# The cubic cell of Ni₃Si

In ordered Ni₃Si, silicon sits at the corners of a cube and nickel at the face centres. Symmetry fixes every atom, so the cell edge a is the only free length, and every nearest-neighbour distance is a/√2. The edge settles where the bonding of nickel's d electrons with each other and with silicon's s and p states balances the repulsion between the atoms. A functional that binds too strongly will therefore tend to make a too short.

Diffraction gives the edge from the angles at which the lattice planes reflect. The value used here stands in "Metallic Nickel Silicides: Experiments and Theory for NiSi and First Principles Calculations for Other Phases" (2016, arXiv:1602.05840). The authors took it from earlier work as a fixed input to their calculations; their own diffraction was done on NiSi.

| quantity, as the paper describes it | measured | unit | conditions | method | source |
| --- | --- | --- | --- | --- | --- |
| a: cubic lattice parameter | 3.5098 | Å | – | diffraction, literature | earlier work, as cited there |

The deposited structure from which the relaxations started has an edge of 3.54 Å, 0.9 % longer. The usual value for this phase, as recalled, is 3.50 to 3.51 Å, which sides with the tabled one.

## Target

The climb ends at a miss of 0.5 % or less on a, the only quantity compared. The calculations hold the nuclei still, whereas zero-point motion and warming lengthen a lattice by roughly 0.1 to 0.5 % at room temperature. A tighter target would test that missing motion as much as the functional. One level may not end the climb even if it meets the target: PBE with a coarse k mesh and a 300 eV cutoff. It is deliberately crude, and a hit there could come from errors of the setup.

## The climb

All runs use VASP 6.6.1 without spin polarization or spin-orbit coupling. The paper's own PBE calculations (all-electron LAPW, at the measured cell) support the first choice: started ferromagnetic, Ni₃Si lost its moment. Spin-orbit coupling should hardly matter for the cell of such light elements.

The crude PBE rung is a quick check that structure and datasets are sound. It gives 3.504 Å, a miss of −0.2 %, which meets the target but is barred by the rule. Its printout follows further down, as changes to the full PBE run.

The next rung, LDA, uses the full mesh and cutoff and shows what the simplest functional does; whether the crude PBE value holds up is left to the full PBE rung. Overbinding is expected. In the input, `ISIF = 3` frees the cell; in the output, a is read under "direct lattice vectors", once the external pressure is small and the required accuracy is reported.

Input:

```
=== INCAR ===
  PREC = Accurate
  ENCUT = 600
  EDIFF = 1E-7
  ISMEAR = 1
  SIGMA = 0.1
  LREAL = F
  LASPH = T
  NELM = 80
  ALGO = Normal
  ISIF = 3
  LWAVE = F
  LCHARG = F
  GGA = CA
  IBRION = 2
  NSW = 90
  EDIFFG = -0.005
=== KPOINTS ===
Automatic mesh
0
Gamma
  10 10 10
=== POSCAR ===
SiNi3
1.0
    3.4290125330     -0.0000000000      0.0000000000
    0.0000000000      3.4290125330     -0.0000000000
    0.0000000000      0.0000000000      3.4290125330
  Si              Ni
     1     3
Direct
     0.0000000000000000    0.0000000000000000    0.0000000000000000
     0.0000000000000000    0.5000000000000000    0.5000000000000000
     0.5000000000000000    0.0000000000000000    0.5000000000000000
     0.5000000000000000    0.5000000000000000    0.0000000000000000
=== PAW datasets ===
Si Ni (LDA set)
[the cell comes from an earlier relaxation]
```

Run as:

```
mpirun -np 1 vasp_std > vasp.out
```

What it prints ([...] marks what is left out):

```
--- OSZICAR ---
   1 F= -.27923667E+02 E0= -.27923593E+02  d E =-.279237E+02
   2 F= -.27923659E+02 E0= -.27923586E+02  d E =0.728702E-05
   3 F= -.27923673E+02 E0= -.27923599E+02  d E =-.672091E-05
--- OUTCAR ---
 Subroutine INISYM returns: Found 48 space group operations
 Found     56 irreducible k-points:
[...]
  in kB        0.0603495      0.0603495      0.0603495     -0.0000000     -0.0000000     -0.0000000
  external PRESSURE =       0.0603495 kB  Pullay stress =       0.0000000 kB
[...]
 VOLUME and BASIS-vectors are now :
  energy-cutoff  :      600.00
  volume of cell :       40.30
      direct lattice vectors                 reciprocal lattice vectors
     3.428483125  0.000000000  0.000000000     0.291674179 -0.000000000 -0.000000000
     0.000000000  3.428483125 -0.000000000     0.000000000  0.291674179  0.000000000
     0.000000000  0.000000000  3.428483125     0.000000000  0.000000000  0.291674179
[...]
 POSITION                                       TOTAL-FORCE (eV/Angst)
      0.00000      0.00000      0.00000        -0.000000      0.000000      0.000000
      0.00000      1.71424      1.71424         0.000000      0.000000      0.000000
      1.71424      0.00000      1.71424         0.000000      0.000000      0.000000
      1.71424      1.71424     -0.00000        -0.000000      0.000000      0.000000
[...]
  FREE ENERGIE OF THE ION-ELECTRON SYSTEM (eV)
  free  energy   TOTEN  =       -27.9236733138 eV
  energy  without entropy=      -27.9234517207  energy(sigma->0) =      -27.92359945
[...]
 reached required accuracy - stopping structural energy minimisation
[...]
```

It took 2 min of wall time (1.9 min of CPU time) on 1 MPI rank of Intel Xeon Platinum 8259CL at 2.50GHz (Skylake/Cascade Lake), shared host; peak memory 0.18 GiB.

LDA misses by −2.3 %, far outside the target. The absent thermal and zero-point lengthening has the right sign, but even its upper estimate covers only about a fifth of the gap. The rest fits LDA's familiar overbinding.

PBE adds the density gradient, which should weaken the binding at a similar cost per step. The run below restarts from an already relaxed PBE cell, so that the plane-wave basis matches the final volume.

The input, as changes against the previous one (- removed, + added):

```diff
-INCAR: GGA = CA
+INCAR: GGA = PE
-POSCAR: 3.42901 -0.00000 0.00000
-POSCAR: 0.00000 3.42901 -0.00000
-POSCAR: 0.00000 0.00000 3.42901
+POSCAR: 3.50600 0.00000 -0.00000
+POSCAR: -0.00000 3.50600 -0.00000
+POSCAR: 0.00000 0.00000 3.50600
-PAW: Si Ni (LDA set)
+PAW: Si Ni (PBE set)
```

Launched with:

```
mpirun -np 1 vasp_std > vasp.out
```

Output ([...] marks what is left out):

```
--- OSZICAR ---
N       E                     dE             d eps       ncg     rms          rms(c)
[...]
DAV:  15    -0.236801605262E+02    0.36002E-06   -0.16295E-07  1900   0.416E-03    0.116E-03
DAV:  16    -0.236801605695E+02   -0.43373E-07   -0.13494E-08  1301   0.103E-03
   1 F= -.23680161E+02 E0= -.23680131E+02  d E =-.236802E+02
--- OUTCAR ---
 Subroutine INISYM returns: Found 48 space group operations
 Found     56 irreducible k-points:
[...]
  in kB       -0.4105938     -0.4105938     -0.4105938     -0.0000000      0.0000000     -0.0000000
  external PRESSURE =      -0.4105938 kB  Pullay stress =       0.0000000 kB
[...]
 VOLUME and BASIS-vectors are now :
  energy-cutoff  :      600.00
  volume of cell :       43.10
      direct lattice vectors                 reciprocal lattice vectors
     3.506002909  0.000000000  0.000000000     0.285225091  0.000000000  0.000000000
     0.000000000  3.506002909  0.000000000     0.000000000  0.285225091  0.000000000
     0.000000000  0.000000000  3.506002909     0.000000000  0.000000000  0.285225091
[...]
 POSITION                                       TOTAL-FORCE (eV/Angst)
      0.00000      0.00000      0.00000         0.000000      0.000000      0.000000
      0.00000      1.75300      1.75300         0.000000      0.000000      0.000000
      1.75300      0.00000      1.75300         0.000000      0.000000      0.000000
      1.75300      1.75300      0.00000         0.000000      0.000000      0.000000
[...]
  FREE ENERGIE OF THE ION-ELECTRON SYSTEM (eV)
  free  energy   TOTEN  =       -23.6801605695 eV
  energy  without entropy=      -23.6800722219  energy(sigma->0) =      -23.68013112
[...]
 reached required accuracy - stopping structural energy minimisation
[...]
```

The run used 57 s of wall time (57 s of CPU time) on 1 MPI rank of Intel Xeon Platinum 8259CL at 2.50GHz (Skylake/Cascade Lake), shared host; peak memory 0.19 GiB.

One ionic step sufficed. The remaining pressure of −0.41 kB is too small to matter at the precision of the table. The edge is 3.506 Å, a miss of −0.1 %, and the climb stops here. Counting both relaxations behind each cell, LDA took about 5 CPU minutes and PBE about 3, in line with 72 electronic steps against 50; the cost per step is similar.

The crude run differs from this one in cutoff, mesh and starting cell:

The input, as changes against the previous one (- removed, + added):

```diff
-INCAR: ENCUT = 600
+INCAR: ENCUT = 300
-KPOINTS: Gamma 10 10 10
+KPOINTS: Gamma 5 5 5
-POSCAR: 3.50600 0.00000 -0.00000
-POSCAR: -0.00000 3.50600 -0.00000
-POSCAR: 0.00000 0.00000 3.50600
+POSCAR: 3.50535 0.00000 -0.00000
+POSCAR: 0.00000 3.50535 -0.00000
+POSCAR: 0.00000 0.00000 3.50535
```

Command:

```
mpirun -np 1 vasp_std > vasp.out
```

Output ([...] marks what is left out):

```
--- OSZICAR ---
   1 F= -.23702462E+02 E0= -.23702022E+02  d E =-.237025E+02
   2 F= -.23702461E+02 E0= -.23702023E+02  d E =0.109505E-05
   3 F= -.23702480E+02 E0= -.23702042E+02  d E =-.185244E-04
--- OUTCAR ---
 Subroutine INISYM returns: Found 48 space group operations
 Found     10 irreducible k-points:
   k-points           NKPTS =     10   k-points in BZ     NKDIM =     10   number of bands    NBANDS=     21
[...]
  in kB        0.3008496      0.3008496      0.3008496      0.0000000      0.0000000      0.0000000
  external PRESSURE =       0.3008496 kB  Pullay stress =       0.0000000 kB
[...]
 VOLUME and BASIS-vectors are now :
  energy-cutoff  :      300.00
  volume of cell :       43.04
      direct lattice vectors                 reciprocal lattice vectors
     3.504383894  0.000000000  0.000000000     0.285356865 -0.000000000  0.000000000
     0.000000000  3.504383894  0.000000000    -0.000000000  0.285356865  0.000000000
    -0.000000000 -0.000000000  3.504383894    -0.000000000 -0.000000000  0.285356865
[...]
 POSITION                                       TOTAL-FORCE (eV/Angst)
      0.00000      0.00000      0.00000        -0.000000     -0.000000      0.000000
     -0.00000      1.75219      1.75219         0.000000      0.000000      0.000000
      1.75219     -0.00000      1.75219         0.000000      0.000000      0.000000
      1.75219      1.75219      0.00000        -0.000000     -0.000000      0.000000
[...]
  FREE ENERGIE OF THE ION-ELECTRON SYSTEM (eV)
  free  energy   TOTEN  =       -23.7024804442 eV
  energy  without entropy=      -23.7011642275  energy(sigma->0) =      -23.70204171
[...]
 reached required accuracy - stopping structural energy minimisation
[...]
```

Time: 15 s of wall time (12 s of CPU time) on 1 MPI rank of Intel Xeon Platinum 8488C (Sapphire Rapids), shared host; peak memory 0.12 GiB.

The number of irreducible k-points falls from 56 to 10, yet a changes by only 0.002 Å. Cutoff and mesh were changed together, so their separate errors may partly offset each other.

| quantity | level | computed | measured | computed − measured |
| --- | --- | --- | --- | --- |
| lattice constant a (Å) | PBE, coarse k mesh, 300 eV | 3.504 | 3.5098 | −0.005 (−0.2 %) |
|  | LDA | 3.428 |  | −0.081 (−2.3 %) |
|  | PBE | 3.506 |  | −0.004 (−0.1 %) |

## Is the agreement earned?

Within the target, yes. The shift between the two PBE setups is tiny beside the 0.078 Å that separates LDA from PBE, so the numerical settings are unlikely to have produced the hit. Adding the estimated lengthening to the static PBE cell would move it from just short of the measured edge to at most about 0.4 % beyond it, still inside the target. The agreement to 0.1 % is another matter: it may owe something to a slight underbinding by PBE that stands in for the missing motion of the nuclei.

Two further levels were run with the full mesh and cutoff, and neither lacks the row:

| quantity | level | computed | measured | computed − measured |
| --- | --- | --- | --- | --- |
| lattice constant a (Å) | PBE+D3(BJ) | 3.464 | 3.5098 | −0.045 (−1.3 %) |
|  | PBEsol | 3.461 |  | −0.049 (−1.4 %) |

Both fall short by more than the missing lengthening can explain. The dispersion correction takes 0.042 Å off the PBE edge; its pairwise attraction is poorly suited to a metal, whose mobile electrons screen it. The paper describes PBEsol as designed to improve lattice parameters at the expense of binding energies. For this cell it brings no improvement over PBE. The paper also found that PBEsol raises the overbinding of Ni₃Si by 0.07 eV/atom, but that energy is counted relative to the elements and so does not by itself explain the shorter edge.

Relaxations with AM05 and RPBE were planned but did not finish in time, and every level shown here lies below the measured edge.

The largest open doubt is the size of PBE's own error. The paper gives neither a temperature nor an error for 3.5098 Å, and the miss of 0.004 Å is about as large as the smallest lengthening to be expected from the motion of the nuclei. These runs cannot tell whether PBE is almost exact for this crystal or slightly too long.

Results with r2SCAN are not shown here.
